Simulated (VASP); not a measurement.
# LaB6 (Pm-3m) in VASP: notebook, part 2 of 2

VASP 6.6.1. The steps go on from the part before.

### Step 3. Electric field gradients, r2SCAN

Contents of POSCAR:

```
LaB6
1.0
    4.1570000000      0.0000000000      0.0000000000
    0.0000000000      4.1570000000      0.0000000000
    0.0000000000      0.0000000000      4.1570000000
La B
1 6
Direct
    0.0000000000      0.0000000000      0.0000000000
    0.1996218204      0.5000000000      0.5000000000
    0.5000000000      0.1996218204      0.5000000000
    0.8003781796      0.5000000000      0.5000000000
    0.5000000000      0.8003781796      0.5000000000
    0.5000000000      0.5000000000      0.1996218204
    0.5000000000      0.5000000000      0.8003781796
```

Contents of INCAR.step1:

```
ALGO = Normal
EDIFF = 1E-4
ENCUT = 520
GGA = PE
ISMEAR = -1
LASPH = True
LCHARG = False
LREAL = False
LWAVE = True
NBANDS = 24
NELM = 80
PREC = Accurate
SIGMA = 0.05
```

Contents of INCAR.step2:

```
ALGO = Normal
EDIFF = 1E-8
ENCUT = 520
ISIF = 2
ISMEAR = -1
ISTART = 1
LASPH = True
LCHARG = False
LEFG = True
LMIXTAU = True
LREAL = False
LWAVE = False
METAGGA = R2SCAN
NBANDS = 24
NELM = 80
PREC = Accurate
SIGMA = 0.05
```

Contents of KPOINTS:

```
k-points
0
Gamma
  9 9 9
```

Potentials or basis: VASP PAW PBE potentials, release 64 (La, B).

The run is started by

```console
cat potpaw_PBE.64/La/POTCAR potpaw_PBE.64/B/POTCAR > POTCAR
cp INCAR.step1 INCAR
mpirun -np 1 vasp_std > vasp.out
cp INCAR.step2 INCAR
mpirun -np 1 vasp_std > vasp.out
```

OUTCAR:

```text
EDIFF = 1E-8
   ENCUT = 520
   ISIF = 2
   ISMEAR = -1
   ISTART = 1
   LASPH = True
   LREAL = False
   METAGGA = R2SCAN
   NELM = 80
   PREC = Accurate

 ion  position               nearest neighbor table
   1  0.000  0.000  0.000-
   2  0.200  0.500  0.500-   4 1.66   3 1.77   5 1.77   6 1.77   7 1.77
   3  0.500  0.200  0.500-   5 1.66   4 1.77   2 1.77   6 1.77   7 1.77
   4  0.800  0.500  0.500-   2 1.66   3 1.77   5 1.77   6 1.77   7 1.77
   5  0.500  0.800  0.500-   3 1.66   2 1.77   4 1.77   6 1.77   7 1.77
   6  0.500  0.500  0.200-   7 1.66   3 1.77   4 1.77   5 1.77   2 1.77
   7  0.500  0.500  0.800-   6 1.66   3 1.77   4 1.77   5 1.77   2 1.77

  LATTYP: Found a simple cubic cell.
 ALAT       =     4.1570000000

  Lattice vectors:

 A1 = (   4.1570000000,   0.0000000000,   0.0000000000)
 A2 = (   0.0000000000,   4.1570000000,   0.0000000000)
 A3 = (   0.0000000000,   0.0000000000,   4.1570000000)

Analysis of symmetry for initial positions (statically):
=====================================================================
 Subroutine PRICEL returns:
 Original cell was already a primitive cell.

 Routine SETGRP: Setting up the symmetry group for a
 simple cubic supercell.

 Subroutine GETGRP returns: Found 48 space group operations
 (whereof 48 operations were pure point group operations)
 out of a pool of 48 trial point group operations.

The static configuration has the point symmetry O_h .

Analysis of symmetry for dynamics (positions and initial velocities):
=====================================================================
 Subroutine PRICEL returns:
 Original cell was already a primitive cell.

 Routine SETGRP: Setting up the symmetry group for a
 simple cubic supercell.

 Subroutine GETGRP returns: Found 48 space group operations
 (whereof 48 operations were pure point group operations)
 out of a pool of 48 trial point group operations.

The dynamic configuration has the point symmetry O_h .

 Subroutine INISYM returns: Found 48 space group operations
 (whereof 48 operations are pure point group operations),
 and found     1 'primitive' translations

----------------------------------------------------------------------------------------

                                     Primitive cell

  volume of cell :      71.8357

  direct lattice vectors                    reciprocal lattice vectors
     4.157000000  0.000000000  0.000000000     0.240558095  0.000000000  0.000000000
     0.000000000  4.157000000  0.000000000     0.000000000  0.240558095  0.000000000
     0.000000000  0.000000000  4.157000000     0.000000000  0.000000000  0.240558095

  length of vectors
     4.157000000  4.157000000  4.157000000     0.240558095  0.240558095  0.240558095

  position of ions in fractional coordinates (direct lattice)
     0.000000000  0.000000000  0.000000000
     0.199621820  0.500000000  0.500000000
     0.500000000  0.199621820  0.500000000
     0.800378180  0.500000000  0.500000000
     0.500000000  0.800378180  0.500000000
     0.500000000  0.500000000  0.199621820
     0.500000000  0.500000000  0.800378180

[... 105 lines left out ...]
   LORBIT       =      0    0 simple, 1 ext, 2 COOP (PROOUT), +10 PAW based schemes
   METAGGA = R2SCAN    functional components
   LHFCALC =     F    Hartree Fock is set to
   AEXX    =    0.0000 exact exchange contribution
   IVDW    =     0    specifies the selected vdW correction
   LEPSILON=     F    determine dielectric tensor
   LRPA    =     F    only Hartree local field effects (RPA)
 non-spin polarized calculation
  energy-cutoff  :      520.00
  volume of cell :       71.84
 maximum number of plane-waves:      1959
 NGX is ok and might be reduce to    32
   NGX = 15   NGY = 15   NGZ = 15

 number of electron      29.0000003 magnetization

 Free energy of the ion-electron system (eV)
  ---------------------------------------------------
  ext. energy  EPLUGINS =         0.00000000
  ---------------------------------------------------
  free energy    TOTEN  =       -78.21609832 eV

  energy without entropy =      -78.20744750  energy(sigma->0) =      -78.21177291

 E-fermi :   8.8220     XC(G=0): -11.9273

 val. band max:        8.8121817880   @ k =   0.4444   0.3333   0.0000
 cond. band min:       8.8459820756   @ k =   0.4444   0.2222   0.2222
 fundamental gap:      0.0338002876
 Fermi energy:         8.8219525007

 k-point     1 :       0.0000    0.0000    0.0000
  band No.  band energies     occupation
      1     -25.6750      2.00000
      2      -8.9725      2.00000
      3      -8.9725      2.00000
      4      -8.9725      2.00000
      5      -7.8288      2.00000
      6       0.3481      2.00000
[... 637 lines left out ...]
     23      11.7325      0.00000
     24      12.2539      0.00000

 [... further k-points ...]
[... 5 lines left out ...]
  --------------------------------------------------------------------------------------
  -------------------------------------------------------------------------------------
  Total       -0.2993562     -0.2993562     -0.2993562      0.0000000      0.0000000      0.0000000
  in kB       -6.6766515     -6.6766515     -6.6766515      0.0000000      0.0000000      0.0000000
  external PRESSURE =      -6.6766515 kB  Pullay stress =       0.0000000 kB

 VOLUME and BASIS-vectors are now :
 -----------------------------------------------------------------------------
  energy-cutoff  :      520.00
  volume of cell :       71.84
      direct lattice vectors                 reciprocal lattice vectors
     4.157000000  0.000000000  0.000000000     0.240558095  0.000000000  0.000000000
     0.000000000  4.157000000  0.000000000     0.000000000  0.240558095  0.000000000
     0.000000000  0.000000000  4.157000000     0.000000000  0.000000000  0.240558095

 POSITION                                       TOTAL-FORCE (eV/Angst)
 -----------------------------------------------------------------------------------
      0.00000      0.00000      0.00000        -0.000000      0.000000     -0.000000
      0.82983      2.07850      2.07850         0.089852      0.000000     -0.000000
      2.07850      0.82983      2.07850        -0.000000      0.089852     -0.000000
      3.32717      2.07850      2.07850        -0.089852      0.000000     -0.000000
      2.07850      3.32717      2.07850         0.000000     -0.089852     -0.000000
      2.07850      2.07850      0.82983        -0.000000      0.000000      0.089852
      2.07850      2.07850      3.32717         0.000000      0.000000     -0.089852
 -----------------------------------------------------------------------------------
    total drift:                               -0.000000      0.000000      0.000000

  FREE ENERGIE OF THE ION-ELECTRON SYSTEM (eV)
  ---------------------------------------------------
  free  energy   TOTEN  =       -78.2160983188 eV

  energy  without entropy=      -78.2074474979  energy(sigma->0) =      -78.21177291

 Electric field gradients (V/A^2)
---------------------------------------------------------------------
 ion       V_xx      V_yy      V_zz      V_xy      V_xz      V_yz
---------------------------------------------------------------------
   1      -0.000    -0.000     0.000     0.000    -0.000    -0.000
   2     -12.782     6.391     6.391     0.000    -0.000     0.000
   3       6.391   -12.782     6.391     0.000     0.000    -0.000
   4     -12.782     6.391     6.391     0.000     0.000     0.000
   5       6.391   -12.782     6.391     0.000     0.000     0.000
   6       6.391     6.391   -12.782     0.000     0.000    -0.000
   7       6.391     6.391   -12.782     0.000     0.000     0.000
---------------------------------------------------------------------

 Electric field gradients after diagonalization (V/A^2)
 (convention: |V_zz| > |V_xx| > |V_yy|)
----------------------------------------------------------------------
 ion       V_xx      V_yy      V_zz     asymmetry (V_yy - V_xx)/ V_zz
----------------------------------------------------------------------
   1      -0.000     0.000    -0.000      -0.329
   2       6.391     6.391   -12.782       0.000
   3       6.391     6.391   -12.782       0.000
   4       6.391     6.391   -12.782       0.000
   5       6.391     6.391   -12.782       0.000
   6       6.391     6.391   -12.782       0.000
   7       6.391     6.391   -12.782       0.000
----------------------------------------------------------------------

           NMR quadrupolar parameters

 Cq : quadrupolar parameter    Cq=e*Q*V_zz/h
 eta: asymmetry parameters     (V_yy - V_xx)/ V_zz
 Q  : nuclear electric quadrupole moment in mb (millibarn)
----------------------------------------------------------------------
 ion       Cq(MHz)       eta       Q (mb)
----------------------------------------------------------------------
   1      -0.000      -0.329       1.000
   2      -0.031       0.000       1.000
   3      -0.031       0.000       1.000
   4      -0.031       0.000       1.000
   5      -0.031       0.000       1.000
   6      -0.031       0.000       1.000
   7      -0.031       0.000       1.000
----------------------------------------------------------------------
```

It took 7.7 min on 1 thread of AMD EPYC, shared host; peak memory 0.2 GiB.

Results:

* Free energy: -78.2161 eV
* Pressure: -0.7 GPa
* Largest force: 0.090 eV/Å
* Band gap on the k mesh: zero (an odd number of electrons rules out a gap without spin polarisation)
* Largest electric field gradient by atom: La -0.0; B -12.8 V/Å²

Forces in eV/Å, atoms in the order of the input:
```
La   0.000  0.000  0.000
B    0.090  0.000  0.000
B    0.000  0.090  0.000
B   -0.090  0.000  0.000
B    0.000 -0.090  0.000
B    0.000  0.000  0.090
B    0.000  0.000 -0.090
```

Electric field gradients, principal values (V/Å²):
```tsv
atom	least	middle	greatest (by size)
1 La	0.000	0.000	0.000
2 B	6.391	6.391	-12.782
3 B	6.391	6.391	-12.782
4 B	6.391	6.391	-12.782
5 B	6.391	6.391	-12.782
6 B	6.391	6.391	-12.782
7 B	6.391	6.391	-12.782
```

Caveat: without QUAD_EFG the Cq values of the log hold for a quadrupole moment of 1 mb, not for the nuclei; the PAW data sets were made with another functional, which shifts forces and pressure a little; spin-orbit coupling is left out, which moves the levels of the heavy elements.
